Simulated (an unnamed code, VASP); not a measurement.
# SiO2 (amorphous SiO2) in two plane-wave programs

One calculation is typed for both programs; each brings its own data sets. How far apart do they land? The cell is taken from a series of runs on this material, whose earlier steps may have relaxed, scaled, displaced or heated it; both programs get it as it stands.

Program: the unnamed code. Level of theory: plane waves, with VASP 6.6.1 beside it; PBE. Results are calculated unless marked as measured.

## 1. Set-up

The cell holds 96 atoms: 32 Si and 64 O. Its edges and angles: a = 11.322 Å, b = 11.322 Å, c = 11.322 Å, α = 90.0°, β = 90.0°, γ = 90.0°. As first built, before any earlier steps moved the atoms or strained the cell (in the runner's words): 96 atoms (32 Si, 64 O) placed at random at 2.2 g/cm^3, melted at 5000 K for 10 ps at fixed volume with the Morse and Coulomb pair potential with partial charges (Pedone, Malavasi, Menziani, Cormack and Segre, J. Phys. Chem. B 110, 11780 (2006)). Quenched from 5000 K to 300 K at 50 K/ps and fixed volume, held 5 ps, then minimised at fixed cell.

## 2. The unnamed code: single point, PBE, pair 1

The unnamed code runs on its default PAW (the set named soft_2) files.

With cell and atoms fixed, the geometry can't cause a difference; cores, projectors, grids and the points listed under the comparison can.

The input, input.yaml:

```yaml
crystal:
  lattice:
    - [11.3216, 0.0, 0.0]
    - [0.0, 11.3216, 0.0]
    - [0.0, 0.0, 11.3216]
  atoms:
    - { symbol: Si, position: [0.18464, 0.6563, 0.1858] }
    - { symbol: Si, position: [0.91498, 0.27163, 0.20262] }
    - { symbol: Si, position: [0.44086, 0.55812, 0.87052] }
    - { symbol: Si, position: [0.00161, 0.08978, 0.56891] }
    - { symbol: Si, position: [0.62499, 0.52156, 0.54547] }
    - { symbol: Si, position: [0.8564, 0.90616, 0.41663] }
    - { symbol: Si, position: [0.24835, 0.76092, 0.56045] }
    - { symbol: Si, position: [0.63625, 0.58988, 0.28353] }
    - { symbol: Si, position: [0.82231, 0.79956, 0.92562] }
    - { symbol: Si, position: [0.81842, 0.04625, 0.78648] }
    - { symbol: Si, position: [0.28537, 0.19043, 0.788] }
    - { symbol: Si, position: [0.27987, 0.29165, 0.04761] }
    - { symbol: Si, position: [0.51323, 0.02701, 0.15978] }
    - { symbol: Si, position: [0.65387, 0.37634, 0.84313] }
    - { symbol: Si, position: [0.48391, 0.09296, 0.4392] }
    - { symbol: Si, position: [0.7116, 0.18516, 0.02235] }
    - { symbol: Si, position: [0.40958, 0.51348, 0.13595] }
    - { symbol: Si, position: [0.90614, 0.48616, 0.78782] }
    - { symbol: Si, position: [0.84328, 0.4561, 0.39271] }
    - { symbol: Si, position: [0.02525, 0.67758, 0.42173] }
    - { symbol: Si, position: [0.24183, 0.54672, 0.69252] }
    - { symbol: Si, position: [0.05144, 0.45908, 0.03489] }
    - { symbol: Si, position: [0.08447, 0.32812, 0.65334] }
    - { symbol: Si, position: [0.61611, 0.71278, 0.7518] }
    - { symbol: Si, position: [0.51047, 0.28873, 0.63193] }
    - { symbol: Si, position: [0.22313, 0.90932, 0.78783] }
    - { symbol: Si, position: [0.26268, 0.90417, 0.06456] }
    - { symbol: Si, position: [0.71802, 0.84257, 0.18758] }
    - { symbol: Si, position: [0.65192, 0.93595, 0.59797] }
    - { symbol: Si, position: [0.22751, 0.996, 0.44635] }
[... 60 atom lines left out ...]
    - { symbol: O, position: [0.30065, 0.57329, 0.20587] }
    - { symbol: O, position: [0.14997, 0.62804, 0.77575] }
    - { symbol: O, position: [0.37881, 0.37663, 0.10427] }
    - { symbol: O, position: [0.1096, 0.67186, 0.30554] }
    - { symbol: O, position: [0.3459, 0.06919, 0.46526] }
    - { symbol: O, position: [0.97012, 0.38899, 0.70769] }
kpoints:
  mp_grid: { grid: [1, 1, 1] }
hamiltonian:
  xc: pbe
scf:
  occupations: { method: fermi_dirac, width: 0.025 }
output:
  forces: true
```

Launch:

```bash
> dft run input.yaml --threads 4 --pin off --max-ram 8192MiB --backend cpu --events-out ev --progress --plain --runs-dir out
```

Numbers of over 12 decimals in the logs are rounded to 6 here.

The program printed:

```text
Engine: dft, aarch64-unknown-linux-gnu
Pseudopotentials: kind: paw
Pseudopotential: Si, paw, valence charge 4, recommended cutoff 420 eV (normal), Si.paw
Pseudopotential: O, paw, valence charge 6, recommended cutoff 420 eV (normal), O.paw
Functional definition: PBE
  parameter kappa = 0.804
  parameter beta = 0.066725
  exchange = pbe_x(kappa = kappa, mu = beta*pi^2/3)
  correlation = pbe_c(beta = beta)
Crystal: 96 atoms, lattice volume = 1451.187 Å³
Basis set: ecut = 420 eV, 28353 PW (Γ), exchange–correlation on 160×160×160 points (8 copies of the dense FFT grid, shifted against one another)
Bands: 352, of which v1, the nominal top of the filled ones, is band 256 counted from 1 (255 counted from 0)
Symmetry: 1 space group operations
Space group: P1 (ITA 1), of the structure as read, at distance tolerance 1.1e-4 Å
k-points: 1
Non-local potential: Si, projectors of the file, l = 0: 2, l = 1: 2, l = 2: 2
Non-local potential: O, projectors of the file, l = 0: 2, l = 1: 2, l = 2: 1
PAW form: soft (Blöchl's): semilocal exchange-correlation on the pseudo side does not see the compensation charge
PAW one-centre angular grid: Si, 110 points (default); XC on 64 Gauss nodes
PAW one-centre angular grid: O, 110 points (default); XC on 64 Gauss nodes
Initial density: superposition of atomic densities (neutral atoms: chi_scale 0, normalization atom), corrected by the library's trained network
Initial wavefunctions: pseudopotential atomic-orbital guess
Functional: x = pbe(κ = 0.804, μ = 0.219515), c = pbe(β = 0.066725)
SCF iter   1: F=—  HF=-56759.723381 eV  |F-HF|=—  |Δ(HF+E_count)|=         —  Δρ=1.89e-3  dr2=4.62e-2  ethr=1.77e-3  ⟨swp⟩=7.0  Hψ=1732  notcnv=0  defer=54
preconditioner: auto → Resta (q_TF=auto, 2.293 Å⁻¹)  ε∞=2.9  [insulator: Δε(μ)=4.599 eV  Ē_g=16.191 eV  σ=0.025 eV  W_gap=1.00  n_scr=304 (ndim 8)  ℏωp=22.1 eV  f_vac=0.244  D(μ)=0.00/eV (n_scr^D=0)  ε∞_Penn≈2.9]
SCF iter   2: F=—  HF=-56759.721321 eV  |F-HF|=—  |Δ(HF+E_count)|=   2.06e-3  Δρ=8.95e-4  dr2=9.59e-3  ethr=9.03e-6  ⟨swp⟩=2.0  Hψ=604  notcnv=0  defer=89
SCF iter   3: F=—  HF=-56759.724637 eV  |F-HF|=—  |Δ(HF+E_count)|=   3.32e-3  Δρ=3.52e-4  dr2=2.22e-3  ethr=1.87e-6  ⟨swp⟩=3.0  Hψ=459  notcnv=0  defer=34
automatic band count: iteration 3 solves 297 bands in place of 352: the levels show a gap, and the empty bands left out lie too high to hold charge; the band table lists the bands solved (type scf.n_extra_bands for more)
SCF iter   4: F=—  HF=-56759.724637 eV  |F-HF|=—  |Δ(HF+E_count)|=   8.39e-7  Δρ=9.92e-5  dr2=1.99e-4  ethr=4.34e-7  ⟨swp⟩=2.0  Hψ=455  notcnv=0  defer=34
SCF iter   5: F=—  HF=-56759.724619 eV  |F-HF|=—  |Δ(HF+E_count)|=   1.89e-5  Δρ=6.29e-5  dr2=4.52e-5  ethr=3.89e-8  ⟨swp⟩=2.0  Hψ=456  notcnv=0  defer=34
SCF iter   6: F=—  HF=-56759.722796 eV  |F-HF|=—  |Δ(HF+E_count)|=   1.82e-3  Δρ=1.54e-5  dr2=3.40e-6  ethr=8.83e-9  ⟨swp⟩=2.0  Hψ=541  notcnv=0  defer=34
SCF iter   7: F=—  HF=-56759.722796 eV  |F-HF|=—  |Δ(HF+E_count)|=   1.98e-7  Δρ=4.89e-6  dr2=3.69e-7  ethr=6.65e-10  ⟨swp⟩=2.0  Hψ=469  notcnv=0  defer=34
SCF iter   8: F=—  HF=-56759.722796 eV  |F-HF|=—  |Δ(HF+E_count)|=   1.09e-7  Δρ=3.33e-6  dr2=1.25e-7  ethr=1.95e-11  ⟨swp⟩=4.0  Hψ=1005  notcnv=0
SCF iter   9: F=-56759.722796 eV  HF=-56759.722796 eV  |F-HF|=6.43e-9  |Δ(HF+E_count)|=   4.61e-8  Δρ=5.98e-7  dr2=5.89e-9  ethr=1.95e-11  ⟨swp⟩=4.0  Hψ=1000  notcnv=0
SCF 1 converged in 9 iterations: F = -56759.722796 eV  dr2 = 5.89e-9
  greatest PAW one-centre occupation: 0.865 electrons in one spin orbital (limit 2), on the O atom at site 56 (counted from 0), in its partial waves of l = 0
SCF converged after 9 iterations
Free energy (F): -56759.722796 eV
Harris-Foulkes:  -56759.722796 eV  (|F-HF|=6.43e-9)
Internal energy: -56759.722796 eV  (E = F + TS)
E sigma→0 (E₀):  -56759.722796 eV
Fermi energy:    3.718227 eV
--- Per-component energies (eV) ---
  E_band       = -2969.030605
  E_kinetic    = 12846.683113
  E_local      = -40202.397107  (includes V_loc(G=0)·N_el)
  E_nonlocal   = 3831.365694
  E_hartree    = 15285.056698
  E_xc         = -6519.490245
  E_vxc        = -7565.730112  (∫ρ·V_xc dr)
  E_paw        = -26597.966851  (= ΣΔE_a)
  E_vpaw       = -2449.234056  (= ΣTr[D̂ρ^β])
  E_aug_tail   = 0.165299  (compensation charges beyond the density's cutoff)
  E_ewald      = -15403.139396
  E_smearing   = -0.000000  (= −TS)
  E_closure    = -0.000000  (closes the sum)
  Σ components = -56759.722796   (vs F -56759.722796, Δ=0.00e0)
--- Forces (eV/Å), atoms counted from 1 ---
  atom   1  Si    -0.19455382    -0.87850151    -0.67645817
  atom   2  Si     0.81180253     1.21143531    -1.26005341
  atom   3  Si     0.84725828    -0.50115268    -0.26558650
  atom   4  Si    -0.32766953    -0.77778847     0.43369117
  atom   5  Si     1.19173185    -0.57865754    -1.28730829
  atom   6  Si    -0.20722584    -0.18050269     0.91588330
  atom   7  Si    -2.26964238     0.16359449     0.64865276
  atom   8  Si     0.81187874    -0.63724481     1.65211103
  atom   9  Si    -0.54102177     0.44431025    -1.46921691
  atom  10  Si    -0.57117776    -0.82709408    -0.22283319
  atom  11  Si    -0.19095947     0.54619415    -0.15772092
  atom  12  Si    -2.06554171     0.77800246    -0.22172463
  atom  13  Si     0.16130374    -0.10393908     0.22755747
  atom  14  Si    -0.55832008    -0.18512376    -1.13802924
  atom  15  Si    -0.11343131    -0.68128547     0.00756237
  atom  16  Si     0.73273629    -1.12640596    -0.77427012
  atom  17  Si    -1.05775697     0.08491355    -1.01901935
  atom  18  Si     1.74787660     0.86249120     1.18309942
  atom  19  Si    -1.68918782     1.81182582    -0.31401442
  atom  20  Si     0.25668035     0.11225288    -0.12171485
  atom  21  Si    -1.64349655     1.53996340     0.84332389
  atom  22  Si     0.77975884    -1.05753010     0.48660726
  atom  23  Si     1.02475971    -0.01644883     1.27543684
  atom  24  Si     0.95463717    -0.36273604     0.17995494
[...]
atom  89  O     -0.21446466    -0.26311122     0.46422777
  atom  90  O     -0.18173896     0.89619172     0.40143081
  atom  91  O      0.18810354     0.12241743     0.99881599
  atom  92  O      0.58095563    -0.28101552     0.28828902
  atom  93  O      1.23581680    -0.58770679     0.73658245
  atom  94  O      0.25725809     0.17107231    -0.10585956
  atom  95  O      0.30868580     0.71251395     0.49975716
  atom  96  O     -0.84407961    -0.68446954    -0.53863934
  max |Σ_I F_I| component: 4.32e-5 eV/Å
```

It took 14 s on 4 threads of Arm Neoverse V1, shared host; peak memory 1.7 GiB.

The column dr2 measures how far the density is from self-consistency, as an energy; F and HF (Harris–Foulkes) agree once it is small.

## 3. VASP: single point, PBE, pair 1

The same cell, functional, mesh and smearing now go to VASP, with its own data sets.

Lines of VASP's logs that name or quote its potential files are left out.

The input, INCAR:

```
SYSTEM = SiO2
PREC = Accurate
ENCUT = 520
EDIFF = 1E-06
NELM = 120
ISMEAR = -1
SIGMA = 0.025
LREAL = Auto
ALGO = Normal
GGA = PE
NBANDS = 328
LORBIT = 11
LWAVE = .FALSE.
LCHARG = .FALSE.
ISIF = 2
LASPH = .TRUE.
GGA_COMPAT = .FALSE.
EFERMI = MIDGAP
NCORE = 2
```

The input, POSCAR:

```
SiO2
1.0
   11.3216000000      0.0000000000      0.0000000000
    0.0000000000     11.3216000000      0.0000000000
    0.0000000000      0.0000000000     11.3216000000
Si O
32 64
Direct
    0.1846400000      0.6563000000      0.1858000000
    0.9149800000      0.2716300000      0.2026200000
    0.4408600000      0.5581200000      0.8705200000
    0.0016100000      0.0897800000      0.5689100000
    0.6249900000      0.5215600000      0.5454700000
    0.8564000000      0.9061600000      0.4166300000
    0.2483500000      0.7609200000      0.5604500000
    0.6362500000      0.5898800000      0.2835300000
    0.8223100000      0.7995600000      0.9256200000
    0.8184200000      0.0462500000      0.7864800000
    0.2853700000      0.1904300000      0.7880000000
    0.2798700000      0.2916500000      0.0476100000
    0.5132300000      0.0270100000      0.1597800000
    0.6538700000      0.3763400000      0.8431300000
    0.4839100000      0.0929600000      0.4392000000
    0.7116000000      0.1851600000      0.0223500000
    0.4095800000      0.5134800000      0.1359500000
    0.9061400000      0.4861600000      0.7878200000
    0.8432800000      0.4561000000      0.3927100000
    0.0252500000      0.6775800000      0.4217300000
    0.2418300000      0.5467200000      0.6925200000
    0.0514400000      0.4590800000      0.0348900000
    0.0844700000      0.3281200000      0.6533400000
    0.6161100000      0.7127800000      0.7518000000
    0.5104700000      0.2887300000      0.6319300000
    0.2231300000      0.9093200000      0.7878300000
    0.2626800000      0.9041700000      0.0645600000
    0.7180200000      0.8425700000      0.1875800000
    0.6519200000      0.9359500000      0.5979700000
    0.2275100000      0.9960000000      0.4463500000
[... 60 atom lines left out ...]
    0.3006500000      0.5732900000      0.2058700000
    0.1499700000      0.6280400000      0.7757500000
    0.3788100000      0.3766300000      0.1042700000
    0.1096000000      0.6718600000      0.3055400000
    0.3459000000      0.0691900000      0.4652600000
    0.9701200000      0.3889900000      0.7076900000
```

The input, KPOINTS:

```
Automatic mesh
0
Gamma
1 1 1
0 0 0
```

Potentials, in the order of the species: Si and O (PBE family, release 64).

Launch:

```bash
> mpirun -np 8 vasp_gam
```

The program printed:

```text
[banner, memory and clock lines left out]
running    8 mpi-ranks, on    1 nodes
[...]
LDA part: xc-table for (Slater+PW92), standard interpolation
 POSCAR, INCAR and KPOINTS ok, starting setup
[...]
entering main loop
       N       E                     dE             d eps       ncg     rms          rms(c)
DAV:   1     0.472939691348E+04    0.47294E+04   -0.29862E+05   680   0.150E+03
DAV:   2    -0.416626277082E+03   -0.51460E+04   -0.49693E+04   800   0.370E+02
DAV:   3    -0.845730674247E+03   -0.42910E+03   -0.42642E+03   776   0.115E+02
DAV:   4    -0.854665066247E+03   -0.89344E+01   -0.88973E+01   792   0.178E+01
[...]
DAV:  18    -0.748345360902E+03    0.60954E-05   -0.24093E-05   784   0.128E-02    0.173E-02
DAV:  19    -0.748345358413E+03    0.24891E-05   -0.12182E-05   736   0.770E-03    0.806E-03
DAV:  20    -0.748345358365E+03    0.47636E-07   -0.98624E-07   496   0.295E-03
   1 F= -.74834536E+03 E0= -.74834536E+03  d E =0.000000E+00
```

OUTCAR, selected parts (step 3):

```text
  Total        2.2601820     10.8353422    -14.0617748    -28.3183731    -19.9768702      3.9300172
  in kB        2.4953448     11.9627160    -15.5248460    -31.2647861    -22.0553833      4.3389197
  external PRESSURE =      -0.3555951 kB  Pullay stress =       0.0000000 kB

 POSITION                                       TOTAL-FORCE (eV/Angst)
 -----------------------------------------------------------------------------------
      2.09042      7.43037      2.10355        -0.199877     -0.852110     -0.663437
     10.35904      3.07529      2.29398         0.799382      1.187618     -1.238992
      4.99124      6.31881      9.85568         0.828534     -0.508028     -0.261921
      0.01823      1.01645      6.44097        -0.339020     -0.770497      0.441038
      7.07589      5.90489      6.17559         1.184284     -0.570427     -1.257685
      9.69582     10.25918      4.71692        -0.186626     -0.178491      0.899694
      2.81172      8.61483      6.34519        -2.245397      0.171772      0.640633
[...]
1.01226      9.54490      8.79043        -0.351928      1.049897      0.138913
     10.02958      3.77938      3.74768         0.282440     -1.029571      0.446070
      6.78085     10.36515      1.94981        -0.352370     -0.539833     -0.052113
     10.76016      8.34187     10.36911         0.308377     -0.150166      1.357824
      1.86603      2.89097      8.45916        -0.216647     -0.244548      0.456499
      1.43196      0.22134      6.18556         0.300645     -0.070370      0.654941
[...]
-----------------------------------------------------------------------------------
    total drift:                                0.049308      0.023251     -0.009221

  FREE ENERGIE OF THE ION-ELECTRON SYSTEM (eV)
  ---------------------------------------------------
  free  energy   TOTEN  =      -748.3453583655 eV

  energy  without entropy=     -748.3453583655  energy(sigma->0) =     -748.34535837

[... 3 further parts left out ...]
[key lines of the parts left out:]
E-fermi :   2.5126
```

The run ends at a pressure of -0.04 GPa, with forces up to 2.4 eV/Å.

## 4. Differences

Known differences besides the potentials themselves: the cutoff is 420 eV in the unnamed code and 520 eV in VASP (PREC = Accurate, projectors in real space). Total energies have different zeros and are not compared.

Both answers:

```
              quantity  unnamed  VASP  difference
gap on the k mesh (eV)   4.687  4.689      -0.002
```

Forces on 7 of the 96 atoms, those with the largest forces and the largest differences (eV/Å; atoms numbered as in POSCAR):

```
atom        unnamed x, y, z           VASP x, y, z
 Si7   -2.270, 0.164, 0.649   -2.245, 0.172, 0.641
 Si8   0.812, -0.637, 1.652   0.781, -0.618, 1.610
Si12  -2.066, 0.778, -0.222  -2.034, 0.762, -0.222
Si18    1.748, 0.862, 1.183    1.713, 0.842, 1.187
Si19  -1.689, 1.812, -0.314  -1.645, 1.785, -0.301
Si21   -1.643, 1.540, 0.843   -1.640, 1.521, 0.837
Si29    1.791, 0.714, 0.144    1.755, 0.707, 0.139
```

The forces differ by 12 meV/Å r.m.s., which is 1.8 % of the r.m.s. force of 0.652 eV/Å (both taken over all components). A gap on the mesh is an upper bound, since the band edges may lie between its points.

(Continued in part 2 of 2.)

[Lines on the potential files, build, host, timing and source positions are cut from VASP's logs without a mark.]

[Logs are printed without paths, hosts, clocks, repeated set-up lines and the standing remarks that a program may print on its own settings, such as how far it seeks lower states.]

[Hosts, paths, dates, database ids (printed as entryN), source tags and the programs' standing remarks are cut or masked in the printed files.]

[VASP runs that did not converge can be left out without a line of their own.]
